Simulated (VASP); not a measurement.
# SrSO4 (F-43m) in VASP: notebook, part 2 of 2

VASP 6.6.1. The steps go on from the part before.

## Step 3: Relaxation of cell and atoms, PBEsol, target pressure 10 GPa, at which the enthalpy is minimised

File INCAR:

```
PREC = Accurate ; ENCUT = 600
EDIFF = 1E-6 ; ISMEAR = 0
SIGMA = 0.01 ; LREAL = False
LASPH = True ; NELM = 100
ALGO = Normal ; ISIF = 3
LWAVE = False ; LCHARG = False
GGA = PS ; IBRION = 2
NSW = 100 ; EDIFFG = -0.05
PSTRESS = 100.0
```

File KPOINTS:

```
Automatic mesh
0
Gamma
  6 6 6
```

File POSCAR:

```
SrSO4
1.0
    0.0000000000      3.6115780000      3.6115780000
    3.6115780000      0.0000000000      3.6115780000
    3.6115780000      3.6115780000      0.0000000000
Sr S O
1 1 4
Direct
    0.5000000000      0.5000000000      0.5000000000
    0.0000000000      0.0000000000      0.0000000000
    0.8810570000      0.8810570000      0.8810570000
    0.3568290000      0.8810570000      0.8810570000
    0.8810570000      0.3568290000      0.8810570000
    0.8810570000      0.8810570000      0.3568290000
```

Potentials or basis: VASP PAW PBE potentials, release 64 (Sr_sv, S, O).

Run with:

```bash
> cat potpaw_PBE.64/Sr_sv/POTCAR potpaw_PBE.64/S/POTCAR potpaw_PBE.64/O/POTCAR > POTCAR
> mpirun -np 1 vasp_std > vasp.out
```

OUTCAR:

```text
PREC = Accurate
   ENCUT = 600
   EDIFF = 1E-6
   ISMEAR = 0
   LREAL = False
   LASPH = True
   NELM = 100
   ISIF = 3
   GGA = PS
   IBRION = 2
   NSW = 100
   EDIFFG = -0.05
   PSTRESS = 100.0

 ion  position               nearest neighbor table
   1  0.500  0.500  0.500-   4 3.01   5 3.01   6 3.01   3 3.01   3 3.01   3 3.01   4 3.01   4 3.01
                             6 3.01   5 3.01   5 3.01   6 3.01   2 3.61   2 3.61   2 3.61   2 3.61
   2  0.000  0.000  0.000-   4 1.49   5 1.49   6 1.49   3 1.49   1 3.61   1 3.61   1 3.61   1 3.61
                             1 3.61   1 3.61
   3  0.881  0.881  0.881-   2 1.49   1 3.01   1 3.01   1 3.01
   4  0.357  0.881  0.881-   2 1.49   1 3.01   1 3.01   1 3.01
   5  0.881  0.357  0.881-   2 1.49   1 3.01   1 3.01   1 3.01
   6  0.881  0.881  0.357-   2 1.49   1 3.01   1 3.01   1 3.01

  LATTYP: Found a face centered cubic cell.
 ALAT       =     7.2231560000

  Lattice vectors:

 A1 = (   0.0000000000,   3.6115780000,   3.6115780000)
 A2 = (   3.6115780000,   0.0000000000,   3.6115780000)
 A3 = (   3.6115780000,   3.6115780000,   0.0000000000)

Analysis of symmetry for initial positions (statically):
=====================================================================
 Subroutine PRICEL returns:
 Original cell was already a primitive cell.

[... 152 lines left out ...]
 non-spin polarized calculation
 Gauss-broadening in eV      SIGMA  =   0.01
  energy-cutoff  :      600.00
  volume of cell :       94.22
 maximum number of plane-waves:      3164
 NGX is ok and might be reduce to    42
   NGX = 21   NGY = 21   NGZ = 21

--------------------------------------- Ionic step        1  -------------------------------------------

 number of electron      39.9999990 magnetization

 Free energy of the ion-electron system (eV)
  ---------------------------------------------------
  ext. energy  EPLUGINS =         0.00000000
  ---------------------------------------------------
  free energy    TOTEN  =       -39.44708551 eV

  energy without entropy =      -39.44708551  energy(sigma->0) =      -39.44708551

------------------------ aborting loop because EDIFF is reached ----------------------------------------

  FORCE on cell =-STRESS in cart. coord.  units (eV):
  Direction    XX          YY          ZZ          XY          YZ          ZX
  --------------------------------------------------------------------------------------
  -------------------------------------------------------------------------------------
  Total       -1.5674093     -1.5674093     -1.5674093     -0.0000000      0.0000000      0.0000000
  in kB      -26.6545905    -26.6545905    -26.6545905     -0.0000000      0.0000000      0.0000000
  external PRESSURE =    -126.6545905 kB  Pullay stress =     100.0000000 kB
[... 1159 lines left out ...]
--------------------------------------- Ionic step        8  -------------------------------------------

 number of electron      39.9999995 magnetization

 Free energy of the ion-electron system (eV)
  ---------------------------------------------------
  ext. energy  EPLUGINS =         0.00000000
  ---------------------------------------------------
  free energy    TOTEN  =       -39.19454085 eV

  energy without entropy =      -39.19454085  energy(sigma->0) =      -39.19454085

 E-fermi :   2.4324     XC(G=0):  -9.9618

 val. band max:        2.3821689800   @ k =   0.5000   0.0000   0.0000
 cond. band min:       6.4418983215   @ k =   0.0000   0.0000   0.0000
 fundamental gap:      4.0597293415
 Fermi energy:         2.4323549500
[... 467 lines left out ...]
  energy  without entropy=      -39.1945408503  energy(sigma->0) =      -39.19454085

  enthalpy is  TOTEN    =       -34.2643134073 eV   P V=        4.9302274430

 reached required accuracy - stopping structural energy minimisation
```

Run time: 2.4 min. Hardware: 1 thread of Intel Xeon 6975P-C (Granite Rapids), shared host; peak memory 0.3 GiB.

What came out:

| Item | Value |
| --- | --- |
| Free energy | -39.1945 eV |
| Relaxed volume | 13.17 Å³/atom |
| Relaxed cell | a = 4.816 Å, b = 4.816 Å, c = 4.816 Å, α = 60.00°, β = 60.00°, γ = 60.00° |
| Space group after relaxing (to 0.05 Å) | F-43m (No. 216) |
| Energy change on relaxing (the enthalpy is what falls) | +42.1 meV/atom |
| Ionic steps | 8 |
| Pressure after relaxing | 10.0 GPa |
| Largest force after relaxing | 0.026 eV/Å |
| Band gap on the k mesh | 4.06 eV, indirect (least direct gap 4.08 eV) |

Forces in eV/Å, atoms in the order of the input:
```
Sr   0.000  0.000  0.000
S    0.000  0.000  0.000
O    0.015  0.015  0.015
O    0.015 -0.015 -0.015
O   -0.015  0.015 -0.015
O   -0.015 -0.015  0.015
```

Step by step:
```csv
step,energy change (eV),largest force (eV/Å),pressure (GPa),volume (Å³)
1,0.0000,0.0922,-2.67,94.22
2,1.0223,5.5803,26.99,78.28
3,0.1568,2.3724,9.34,85.89
4,0.3080,0.0991,11.55,78.16
5,0.2815,0.2324,11.31,78.57
6,0.2905,0.1862,11.39,78.43
7,0.2164,0.2538,8.56,79.62
8,0.2525,0.0258,10.02,78.99
```

Final structure:
```xyz
6
Lattice="0.0000 3.4055 3.4055 3.4055 0.0000 3.4055 3.4055 3.4055 0.0000" Properties=species:S:1:pos:R:3 pbc="T T T"
Sr    3.4055    3.4055    3.4055
S     3.4055    6.8110    3.4055
O     5.9649    5.9649    5.9649
O     5.9649    4.2516    4.2516
O     4.2516    5.9649    4.2516
O     4.2516    4.2516    5.9649
```

Levels at points of the mesh, in eV from the valence-band top:
| k point | band 16 | band 17 | band 18 | band 19 | band 20 | band 21 | band 22 | band 23 | band 24 |
| --- | --- | --- | --- | --- | --- | --- | --- | --- | --- |
| (0.00, 0.00, 0.00) | -1.64 | -1.64 | -0.02 | -0.02 | -0.02 | 4.06 | 6.96 | 6.96 | 6.96 |
| (0.50, 0.00, 0.00) | -2.59 | -2.59 | -0.92 | -0.92 | 0.00 | 5.22 | 7.51 | 7.51 | 7.94 |
| (0.50, 0.50, 0.00) | -2.91 | -2.91 | -1.29 | -0.57 | -0.57 | 5.91 | 6.48 | 7.45 | 7.45 |

Caveat: the cell is relaxed towards a set pressure, so the enthalpy falls and the energy may rise; the volume moved by over 15 % at a fixed basis, so the end points are rough; the PAW data sets were made with another functional, which shifts forces and pressure a little; the relaxation stopped at a loose force limit of 0.05 eV/Å, so its end isn't a converged minimum.

## Step 4: Relaxation of cell and atoms, PBEsol, target pressure 20 GPa, at which the enthalpy is minimised

File INCAR:

```
SYSTEM = SrSO4
ALGO = Normal
EDIFF = 1E-6
EDIFFG = -0.05
ENCUT = 600
GGA = PS
IBRION = 2
ISIF = 3
ISMEAR = 0
LASPH = .TRUE.
LCHARG = .FALSE.
LREAL = .FALSE.
LWAVE = .FALSE.
NELM = 60
NSW = 100
PREC = Accurate
PSTRESS = 200.0
SIGMA = 0.01
```

File KPOINTS:

```
k-points
0
G
  6 6 6
  0 0 0
```

POSCAR is that of step 3.

Run with:

```bash
> cat potpaw_PBE.64/Sr_sv/POTCAR potpaw_PBE.64/S/POTCAR potpaw_PBE.64/O/POTCAR > POTCAR
> mpirun -np 1 vasp_std > vasp.out
```

Wall time 3 min (1 thread of Intel Xeon 6975P-C (Granite Rapids), shared host); peak memory 0.3 GiB.

It converged, with:

```yaml
Free_energy: -38.6547 eV
Relaxed_volume: 12.19 Å³/atom
Relaxed_cell: a = 4.694 Å, b = 4.694 Å, c = 4.694 Å, α = 60.00°, β = 60.00°, γ = 60.00°
Space_group_after_relaxing_to_0.05_Å: F-43m (No. 216)
Energy_change_on_relaxing_the_enthalpy_is_what_falls: +132.1 meV/atom
Ionic_steps: 10
Pressure_after_relaxing: 20.1 GPa
Largest_force_after_relaxing: 0.047 eV/Å
Band_gap_on_the_k_mesh: 4.10 eV, indirect (least direct gap 4.12 eV)
```

Forces on the atoms (eV/Å):
```
Sr   0.000  0.000  0.000
S    0.000  0.000  0.000
O    0.027  0.027  0.027
O    0.027 -0.027 -0.027
O   -0.027  0.027 -0.027
O   -0.027 -0.027  0.027
```

The path:
```tsv
step	energy change (eV)	largest force (eV/Å)	pressure (GPa)	volume (Å³)
1	0.0000	0.0922	-2.67	94.22
2	4.3123	12.3542	72.01	67.06
3	0.5297	3.9731	18.26	81.44
4	1.6944	2.1381	27.71	68.31
5	0.8232	0.4269	21.75	72.94
6	0.8539	0.2996	21.98	72.68
7	0.8752	0.2143	22.12	72.51
8	0.6834	0.4212	17.18	74.09
9	0.7907	0.0524	20.04	73.15
10	0.7923	0.0468	20.07	73.14
```

Final structure:
```yaml
crystal:
  lattice:
    - [0.00000, 3.31929, 3.31929]
    - [3.31929, 0.00000, 3.31929]
    - [3.31929, 3.31929, 0.00000]
  atoms:
    - { symbol: Sr, position: [0.50000, 0.50000, 0.50000] }
    - { symbol: S, position: [0.00000, 0.00000, 0.00000] }
    - { symbol: O, position: [0.87369, 0.87369, 0.87369] }
    - { symbol: O, position: [0.37894, 0.87369, 0.87369] }
    - { symbol: O, position: [0.87369, 0.37894, 0.87369] }
    - { symbol: O, position: [0.87369, 0.87369, 0.37894] }
```

Levels at points of the mesh, in eV from the valence-band top:
| k point | band 16 | band 17 | band 18 | band 19 | band 20 | band 21 | band 22 | band 23 | band 24 |
| --- | --- | --- | --- | --- | --- | --- | --- | --- | --- |
| (0.00, 0.00, 0.00) | -1.56 | -1.56 | -0.02 | -0.02 | -0.02 | 4.10 | 7.18 | 7.18 | 7.18 |
| (0.50, 0.00, 0.00) | -2.83 | -2.83 | -0.98 | -0.98 | 0.00 | 5.12 | 7.71 | 7.71 | 8.29 |
| (0.50, 0.50, 0.00) | -3.15 | -3.15 | -1.54 | -0.60 | -0.60 | 5.96 | 6.67 | 7.62 | 7.62 |

Caveat: the cell is relaxed towards a set pressure, so the enthalpy falls and the energy may rise; the volume moved by over 15 % at a fixed basis, so the end points are rough; the PAW data sets were made with another functional, which shifts forces and pressure a little; the relaxation stopped at a loose force limit of 0.05 eV/Å, so its end isn't a converged minimum. Expect the measured gap to be larger: semilocal functionals such as PBEsol lack the derivative discontinuity.

## Step 5: Summary

| cell | target pressure | gap on the mesh (eV) | pressure (GPa) | largest force (eV/Å) |
| --- | --- | --- | --- | --- |
| relaxed to 5 GPa | 5 GPa | 4.01 | 5.0 | 0.02 |
| relaxed to 10 GPa | 10 GPa | 4.06 | 10.0 | 0.03 |
| relaxed to 20 GPa | 20 GPa | 4.10 | 20.1 | 0.05 |

Alike in all rows: task relaxation of cell and atoms; level PBEsol; potentials or basis VASP PAW PBE potentials, release 64 (Sr_sv, S, O); no spin polarisation; k mesh 6 × 6 × 6; cutoff (eV) 600; smearing gaussian 0.01 eV.

Caveats: the cell is relaxed towards a set pressure, so the enthalpy falls and the energy may rise; the PAW data sets were made with another functional, which shifts forces and pressure a little; the relaxation stopped at a loose force limit of 0.05 eV/Å, so its end isn't a converged minimum; the volume moved by over 15 % at a fixed basis, so the end points are rough (some runs).

Absolute energies hang on the potentials; compare differences alone.
